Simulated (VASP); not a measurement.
# LaZnSbO: cell size against the level of theory, part 2 of 3

Which functional gives the lattice of LaZnSbO as experiment finds it, and is a dearer one worth its cost? The start is a computed cell from the Materials Project.

VASP 6.6.1, plane waves and PAW; the level of theory is named at each step.

So far. Step 2 (Relaxation with LDA): It ends with a largest force of 0.010 eV/Å and a pressure of 0.04 GPa. The conventional cell has a = 4.160 and c = 9.263 Å.

## Step 3: Relaxation with PBEsol

This step: PBEsol; plane waves and PAW (La, Zn, Sb, O) (VASP 6.6.1).

PBEsol restores the gradient expansion of exchange and is tuned for the cells of solids.

File INCAR:

```
SYSTEM = LaZnSbO
PREC = Accurate
ENCUT = 560
EDIFF = 1E-06
NELM = 100
ISMEAR = -1
SIGMA = 0.05
LREAL = .FALSE.
ALGO = Normal
GGA = PS
NBANDS = 42
LASPH = .TRUE.
LORBIT = 11
LWAVE = .FALSE.
LCHARG = .FALSE.
KPAR = 8
IBRION = 2
NSW = 60
ISIF = 3
EDIFFG = -0.01
```

File POSCAR:

```
LaZnSbO
1.0
    4.2462950000      0.0000000000      0.0000000000
    0.0000000000      4.2462950000      0.0000000000
    0.0000000000      0.0000000000      9.6660950000
La Zn Sb O
2 2 2 2
Direct
    0.0000000000      0.5000000000      0.8806920000
    0.5000000000      0.0000000000      0.1193080000
    0.0000000000      0.0000000000      0.5000000000
    0.5000000000      0.5000000000      0.5000000000
    0.5000000000      0.0000000000      0.6801500000
    0.0000000000      0.5000000000      0.3198500000
    0.5000000000      0.5000000000      0.0000000000
    0.0000000000      0.0000000000      0.0000000000
```

File KPOINTS:

```
Automatic mesh
0
Gamma
5 5 3
0 0 0
```

Potentials, in the order of the species: La, Zn, Sb and O (PBE family, release 64).

Started as:

```console
mpirun -np 8 vasp_std
```

What it wrote:

```text
[banner, memory and clock lines left out]
running    8 mpi-ranks, on    1 nodes
 distrk:  each k-point on    1 cores,    8 groups
 distr:  one band on    1 cores,    1 groups

 POSCAR found type information on POSCAR LaZnSbO
 POSCAR found :  4 types and       8 ions
 [... a notice as in an earlier step ...]

 [... a notice as in an earlier step ...]

 LDA part: xc-table for (Slater+PW92), standard interpolation
 POSCAR, INCAR and KPOINTS ok, starting setup
 FFT: planning ... GRIDC
 FFT: planning ... GRID_SOFT
 FFT: planning ... GRID
 WAVECAR not read
 entering main loop
       N       E                     dE             d eps       ncg     rms          rms(c)
DAV:   1     0.681921899507E+03    0.68192E+03   -0.27935E+04  1008   0.235E+03
DAV:   2     0.162342819023E+03   -0.51958E+03   -0.49045E+03  1168   0.405E+02
DAV:   3    -0.223280468366E+02   -0.18467E+03   -0.17985E+03  1432   0.221E+02
DAV:   4    -0.512407240853E+02   -0.28913E+02   -0.28010E+02  1762   0.965E+01
DAV:   5    -0.535367962638E+02   -0.22961E+01   -0.22759E+01  1752   0.283E+01    0.134E+01
DAV:   6    -0.473486216217E+02    0.61882E+01   -0.45676E+01  1784   0.484E+01    0.753E+00
DAV:   7    -0.475474302685E+02   -0.19881E+00   -0.60716E+00  1728   0.179E+01    0.407E+00
DAV:   8    -0.475012115086E+02    0.46219E-01   -0.12303E+00  1632   0.655E+00    0.150E+00
DAV:   9    -0.474609544830E+02    0.40257E-01   -0.23998E-01  1784   0.329E+00    0.562E-01
DAV:  10    -0.474656012801E+02   -0.46468E-02   -0.99516E-02  1720   0.162E+00    0.323E-01
DAV:  11    -0.474637638195E+02    0.18375E-02   -0.28048E-02  1744   0.951E-01    0.895E-02
DAV:  12    -0.474640779622E+02   -0.31414E-03   -0.31864E-03  1712   0.350E-01    0.327E-02
DAV:  13    -0.474641028907E+02   -0.24929E-04   -0.36144E-04  1760   0.149E-01    0.136E-02
DAV:  14    -0.474641102070E+02   -0.73163E-05   -0.93300E-05  1776   0.556E-02    0.102E-02
DAV:  15    -0.474641095646E+02    0.64244E-06   -0.18865E-05  1744   0.252E-02    0.265E-03
DAV:  16    -0.474641096963E+02   -0.13167E-06   -0.12895E-06   928   0.961E-03
   1 F= -.47464110E+02 E0= -.47459479E+02  d E =-.474641E+02
 curvature:   0.00 expect dE= 0.000E+00 dE for cont linesearch  0.000E+00
 trial: gam= 0.00000 g(F)=  0.668E-02 g(S)=  0.276E+00 ort = 0.000E+00 (trialstep = 0.100E+01)
 search vector abs. value=  0.282E+00
 bond charge predicted
       N       E                     dE             d eps       ncg     rms          rms(c)
DAV:   1    -0.503662072956E+02   -0.29021E+01   -0.56795E+01  1378   0.685E+01    0.123E+01
DAV:   2    -0.478448478772E+02    0.25214E+01   -0.15621E+01  1448   0.664E+01    0.441E+00
DAV:   3    -0.476087433311E+02    0.23610E+00   -0.24057E+00  1544   0.155E+01    0.208E+00
DAV:   4    -0.475108019533E+02    0.97941E-01   -0.44431E-01  1824   0.478E+00    0.883E-01
DAV:   5    -0.474978886436E+02    0.12913E-01   -0.60759E-02  1656   0.150E+00    0.391E-01
DAV:   6    -0.474962251572E+02    0.16635E-02   -0.26895E-02  1912   0.118E+00    0.202E-01
DAV:   7    -0.474961392095E+02    0.85948E-04   -0.80219E-03  1584   0.503E-01    0.862E-02
DAV:   8    -0.474961854181E+02   -0.46209E-04   -0.16015E-03  1776   0.290E-01    0.544E-02
DAV:   9    -0.474962977711E+02   -0.11235E-03   -0.62414E-04  1904   0.168E-01    0.341E-02
DAV:  10    -0.474962914378E+02    0.63333E-05   -0.34703E-04  1880   0.110E-01    0.203E-02
DAV:  11    -0.474963047460E+02   -0.13308E-04   -0.77123E-05  1808   0.474E-02    0.113E-02
DAV:  12    -0.474963104115E+02   -0.56655E-05   -0.41364E-05  1960   0.299E-02    0.615E-03
DAV:  13    -0.474963118528E+02   -0.14413E-05   -0.28069E-05  1744   0.268E-02    0.353E-03
DAV:  14    -0.474963115154E+02    0.33736E-06   -0.62670E-06  1528   0.173E-02
   2 F= -.47496312E+02 E0= -.47491962E+02  d E =-.322018E-01
[...]
3 F= -.47546711E+02 E0= -.47542253E+02  d E =-.826015E-01
[...]
4 F= -.47557512E+02 E0= -.47553051E+02  d E =-.108007E-01
[...]
5 F= -.47563179E+02 E0= -.47558750E+02  d E =-.164683E-01
[...]
6 F= -.47564454E+02 E0= -.47560049E+02  d E =-.127443E-02
[...]
7 F= -.47565293E+02 E0= -.47560930E+02  d E =-.211342E-02
 curvature:  -1.75 expect dE=-0.490E-04 dE for cont linesearch -0.186E-06
 ZBRENT: interpolating
 opt :   3.1608  next Energy=   -47.565293 (dE=-0.211E-02)
 bond charge predicted
       N       E                     dE             d eps       ncg     rms          rms(c)
DAV:   1    -0.475652955791E+02   -0.27080E-05   -0.29444E-04  1504   0.171E-01    0.141E-02
DAV:   2    -0.475652946228E+02    0.95635E-06   -0.23212E-05  1680   0.447E-02    0.799E-03
DAV:   3    -0.475652934626E+02    0.11602E-05   -0.13776E-06   888   0.146E-02    0.293E-03
DAV:   4    -0.475652934411E+02    0.21493E-07   -0.11080E-06   800   0.973E-03
   8 F= -.47565293E+02 E0= -.47560929E+02  d E =-.211395E-02
 curvature:  -1.73 expect dE=-0.660E-04 dE for cont linesearch -0.480E-06
 trial: gam= 0.01547 g(F)=  0.120E-04 g(S)=  0.262E-04 ort = 0.202E-04 (trialstep = 0.157E+01)
 search vector abs. value=  0.392E-04
 reached required accuracy - stopping structural energy minimisation
```

Run time: 3.9 min. Hardware: 8 MPI ranks of AMD EPYC 7R43, shared host; peak memory 3.3 GiB; 27 min of CPU time.

Parts of OUTCAR (step 3):

```text
 Found     12 irreducible k-points:

   NELECT =      68.0000    total number of electrons

 E-fermi :   7.2096

 k-point     1 :       0.0000    0.0000    0.0000
  band No.  band energies     occupation
    ...
     31       5.1108      2.00000
     32       6.4937      2.00000
     33       7.0802      1.86018
     34       7.2101      0.99445
     35       7.2101      0.99445
     36       8.3701      0.00000
     37       8.8902      0.00000
     38       9.2010      0.00000
     39       9.2392      0.00000
     40       9.4120      0.00000
    ...

 k-point     2 :       0.2000    0.0000    0.0000
  band No.  band energies     occupation
    ...
     30       3.9075      2.00000
     31       5.3684      2.00000
     32       5.6456      2.00000
     33       6.1567      2.00000
     34       7.1326      1.64660
     35       7.9536      0.00000
     36       8.9501      0.00000
     37       9.1744      0.00000
     38       9.3838      0.00000
     39       9.4185      0.00000
    ...

  Total       -0.0141536     -0.0141536     -0.0628324      0.0000000      0.0000000      0.0000000
  in kB       -0.1374352     -0.1374352     -0.6101174      0.0000000      0.0000000      0.0000000
  external PRESSURE =      -0.2949959 kB  Pullay stress =       0.0000000 kB

  energy-cutoff  :      560.00
  volume of cell :      165.00
      direct lattice vectors                 reciprocal lattice vectors
     4.193944281  0.000000000  0.000000000     0.238439029  0.000000000 -0.000000000
     0.000000000  4.193944281  0.000000000     0.000000000  0.238439029  0.000000000
     0.000000000  0.000000000  9.380706918    -0.000000000  0.000000000  0.106601774

 POSITION                                       TOTAL-FORCE (eV/Angst)
 -----------------------------------------------------------------------------------
      0.00000      2.09697      8.23535         0.000000      0.000000      0.006993
      2.09697      0.00000      1.14535        -0.000000      0.000000     -0.006993
      0.00000      0.00000      4.69035         0.000000      0.000000      0.000000
      2.09697      2.09697      4.69035        -0.000000      0.000000      0.000000
      2.09697      0.00000      6.39960        -0.000000      0.000000     -0.008684
      0.00000      2.09697      2.98111         0.000000     -0.000000      0.008684
      2.09697      2.09697      0.00000         0.000000     -0.000000      0.000000
      0.00000      0.00000      0.00000        -0.000000      0.000000      0.000000
 -----------------------------------------------------------------------------------
    total drift:                                0.000000      0.000000     -0.000000

  FREE ENERGIE OF THE ION-ELECTRON SYSTEM (eV)
  ---------------------------------------------------
  free  energy   TOTEN  =       -47.5652934411 eV

  energy  without entropy=      -47.5565650840  energy(sigma->0) =      -47.56092926

 total charge
# of ion       s       p       d       f       tot
--------------------------------------------------
    1        2.033   5.655   0.657   0.241   8.586
    2        2.033   5.655   0.657   0.241   8.586
    3        0.562   0.448   9.748   0.000  10.758
    4        0.562   0.448   9.748   0.000  10.758
    5        1.128   1.393   0.022   0.000   2.543
    6        1.128   1.393   0.022   0.000   2.543
    7        1.562   3.434   0.000   0.000   4.995
    8        1.562   3.434   0.000   0.000   4.995
--------------------------------------------------
tot         10.570  21.858  20.855   0.481  53.764

[... 9 parts as in an earlier step ...]

[... 5 further parts left out ...]
```

CONTCAR:

```
LaZnSbO
   1.00000000000000
     4.1939442807944607    0.0000000000000000    0.0000000000000000
     0.0000000000000000    4.1939442807944607    0.0000000000000000
     0.0000000000000000    0.0000000000000000    9.3807069181765375
  La              Zn              Sb              O
     2     2     2     2
Direct
     0.0000000000000000    0.5000000000000000    0.8779032664823566
     0.5000000000000000    0.0000000000000000    0.1220967335176435
     0.0000000000000000    0.0000000000000000    0.5000000000000000
     0.5000000000000000    0.5000000000000000    0.5000000000000000
     0.5000000000000000    0.0000000000000000    0.6822087161447172
     0.0000000000000000    0.5000000000000000    0.3177912838552829
     0.5000000000000000    0.5000000000000000    0.0000000000000000
     0.0000000000000000    0.0000000000000000    0.0000000000000000
```

The PAW data sets were made with PBE, which is usual practice but a small mismatch for other functionals.

The steps of the relaxation:

```tsv
step	energy less that of the first step (eV)	largest force (eV/Å)	pressure (GPa)	volume (Å³)
1	0.0000	0.2119	-3.59	174.29
2	-0.0322	0.8147	2.99	162.27
3	-0.0826	0.3428	-0.13	167.37
4	-0.0934	0.1798	-0.08	166.47
5	-0.0991	0.0868	0.01	165.21
6	-0.1003	0.0509	-0.03	165.13
7	-0.1012	0.0105	-0.02	164.99
8	-0.1012	0.0087	-0.03	165.00
```

```tsv
conventional cell, symmetrised	before	after	change
a (Å)	4.246	4.194	-1.2 %
b (Å)	4.246	4.194	-1.2 %
c (Å)	9.666	9.381	-3.0 %
volume (Å³/atom)	21.79	20.62	-5.3 %
```

The atoms that moved most (Å, as changes of fractional coordinates times the final cell):

```tsv
atom	dx	dy	dz	length
La1	0.000	0.000	-0.026	0.026
La2	0.000	0.000	0.026	0.026
Sb6	0.000	0.000	-0.019	0.019
Sb5	0.000	0.000	0.019	0.019
```

Final coordinates:

```xyz
8
Lattice="4.1939 0.0000 0.0000 0.0000 4.1939 0.0000 0.0000 0.0000 9.3807" Properties=species:S:1:pos:R:3 pbc="T T T"
La    0.0000    2.0970    8.2354
La    2.0970    0.0000    1.1454
Zn    0.0000    0.0000    4.6904
Zn    2.0970    2.0970    4.6904
Sb    2.0970    0.0000    6.3996
Sb    0.0000    2.0970    2.9811
O     2.0970    2.0970    0.0000
O     0.0000    0.0000    0.0000
```

Numbers from this step:

* free energy (TOTEN): -47.57 eV
* energy at zero smearing: -47.56 eV
* Fermi energy: 7.210 eV
* pressure: -0.02950 GPa
* SCF cycles over all ionic steps: 78

It ends at 20.62 Å³/atom, -5.3 % from the start, with -0.03 GPa left. The conventional cell has a = 4.194 and c = 9.381 Å.

## Step 4: Relaxation with r2SCAN

This step: r2SCAN; plane waves and PAW (La, Zn, Sb, O) (VASP 6.6.1).

r2SCAN adds the kinetic-energy density, costs more than a GGA and is run with LASPH.

INCAR, as its differences from that of step 3:

```diff
@@ -9,5 +9,5 @@
 ALGO = Normal
-GGA = PS
+METAGGA = R2SCAN
+LASPH = .TRUE.
 NBANDS = 42
-LASPH = .TRUE.
 LORBIT = 11
```

POSCAR is that of step 3.

KPOINTS is that of step 3.

Started as:

```console
mpirun -np 8 vasp_std
```

What it wrote:

```text
[banner, memory and clock lines left out]
running    8 mpi-ranks, on    1 nodes
[...]
[... a notice as in an earlier step ...]

 [... a notice as in an earlier step ...]

 LDA part: xc-table for (None), standard interpolation
 POSCAR, INCAR and KPOINTS ok, starting setup
[...]
entering main loop
       N       E                     dE             d eps       ncg     rms          rms(c)
DAV:   1     0.597339775437E+03    0.59734E+03   -0.28812E+04  1008   0.241E+03
DAV:   2     0.507286356143E+02   -0.54661E+03   -0.51811E+03  1154   0.425E+02
DAV:   3    -0.145268309737E+03   -0.19600E+03   -0.19180E+03  1496   0.237E+02
DAV:   4    -0.175025676193E+03   -0.29757E+02   -0.28834E+02  1772   0.103E+02
[...]
DAV:  17    -0.156265328957E+03   -0.34074E-05   -0.40716E-05  1880   0.306E-02    0.965E-03
DAV:  18    -0.156265324371E+03    0.45870E-05   -0.18022E-05  1552   0.213E-02    0.162E-03
DAV:  19    -0.156265325231E+03   -0.86051E-06   -0.16193E-06  1024   0.101E-02
   1 F= -.15626533E+03 E0= -.15626420E+03  d E =-.156265E+03
[... from here on, the cycles between the ionic steps are left out ...]
   2 F= -.15627314E+03 E0= -.15627185E+03  d E =-.781091E-02
   3 F= -.15627971E+03 E0= -.15627850E+03  d E =-.143883E-01
   4 F= -.15627970E+03 E0= -.15627850E+03  d E =-.143797E-01
   5 F= -.15628256E+03 E0= -.15628114E+03  d E =-.285672E-02
   6 F= -.15628310E+03 E0= -.15628158E+03  d E =-.339055E-02
   7 F= -.15628291E+03 E0= -.15628119E+03  d E =-.320380E-02
   8 F= -.15628317E+03 E0= -.15628160E+03  d E =-.346958E-02
[...]
reached required accuracy - stopping structural energy minimisation
```

Run time: 11 min. Hardware: 8 MPI ranks; peak memory 3.3 GiB.

From OUTCAR (step 4):

```text
  Total        0.0014152      0.0014152      0.0290169      0.0000000      0.0000000      0.0000000
  in kB        0.0132288      0.0132288      0.2712422      0.0000000      0.0000000      0.0000000
  external PRESSURE =       0.0992333 kB  Pullay stress =       0.0000000 kB

 POSITION                                       TOTAL-FORCE (eV/Angst)
 -----------------------------------------------------------------------------------
     -0.00000      2.11530      8.42554         0.000000     -0.000000     -0.004955
      2.11530      0.00000      1.15084        -0.000000      0.000000      0.004955
     -0.00000      0.00000      4.78819        -0.000000     -0.000000      0.000000
      2.11530      2.11530      4.78819        -0.000000     -0.000000      0.000000
      2.11530      0.00000      6.49594         0.000000     -0.000000     -0.003500
      4.23059      2.11530      3.08044        -0.000000      0.000000      0.003500
      2.11530      2.11530      0.00000        -0.000000     -0.000000      0.000000
     -0.00000      0.00000      0.00000        -0.000000      0.000000      0.000000
 -----------------------------------------------------------------------------------
    total drift:                                0.000000      0.000000     -0.000000

  FREE ENERGIE OF THE ION-ELECTRON SYSTEM (eV)
  ---------------------------------------------------
  free  energy   TOTEN  =      -156.2831745141 eV

  energy  without entropy=     -156.2800172927  energy(sigma->0) =     -156.28159590

[... 2 parts as in an earlier step ...]

[... 2 further parts left out ...]
[key lines of the parts left out:]
E-fermi :   6.9864
```

The gap is read on the k-mesh alone, so it is an upper bound where the band edges lie off the mesh.

The steps of the relaxation:

```tsv
step	energy less that of the first step (eV)	largest force (eV/Å)	pressure (GPa)	volume (Å³)
1	0.0000	0.2606	-1.35	174.29
2	-0.0078	0.2999	1.15	169.71
3	-0.0144	0.1508	0.14	171.50
4	-0.0144	0.1433	0.08	171.60
5	-0.0172	0.0592	0.04	171.48
6	-0.0178	0.0252	0.01	171.43
7	-0.0176	0.0443	-0.01	171.33
8	-0.0179	0.0050	0.01	171.40
```

```tsv
conventional cell, symmetrised	before	after	change
a (Å)	4.246	4.231	-0.4 %
b (Å)	4.246	4.231	-0.4 %
c (Å)	9.666	9.576	-0.9 %
volume (Å³/atom)	21.79	21.42	-1.7 %
```

The atoms that moved most (Å, as changes of fractional coordinates times the final cell):

```tsv
atom	dx	dy	dz	length
Sb5	0.000	0.000	-0.017	0.017
Sb6	0.000	0.000	0.017	0.017
La1	0.000	0.000	-0.008	0.008
La2	0.000	0.000	0.008	0.008
```

The relaxed structure:

```cif
data_structure
_symmetry_space_group_name_H-M 'P 1'
_symmetry_Int_Tables_number 1
_cell_length_a 4.2306
_cell_length_b 4.2306
_cell_length_c 9.5764
_cell_angle_alpha 90.000
_cell_angle_beta 90.000
_cell_angle_gamma 90.000
_cell_volume 171.40
loop_
_atom_site_label
_atom_site_type_symbol
_atom_site_fract_x
_atom_site_fract_y
_atom_site_fract_z
_atom_site_occupancy
La1 La 0.00000 0.50000 0.87982 1
La2 La 0.50000 0.00000 0.12018 1
Zn3 Zn 0.00000 0.00000 0.50000 1
Zn4 Zn 0.50000 0.50000 0.50000 1
Sb5 Sb 0.50000 0.00000 0.67833 1
Sb6 Sb 0.00000 0.50000 0.32167 1
O7 O 0.50000 0.50000 0.00000 1
O8 O 0.00000 0.00000 0.00000 1
```

A gap read on the k-mesh alone can miss the band edges.

It ends at 21.42 Å³/atom, -1.7 % from the start, with 0.01 GPa left. The conventional cell has a = 4.231 and c = 9.576 Å.

[end of part 2 of 3]

[Lines on the potential files, build, host, timing and source positions are cut from VASP's logs without a mark.]

[Logs are printed without paths, hosts, clocks, repeated set-up lines and the standing remarks that a program may print on its own settings, such as how far it seeks lower states.]

[Hosts, paths, dates, database ids (printed as entryN), source tags and the programs' standing remarks are cut or masked in the printed files.]

[A measured line is paired with the nearest computed mode of its activity, which favours agreement.]

[In band tables of VASP the shares of atoms and orbitals are scaled to a sum of 1 inside the atoms' spheres.]
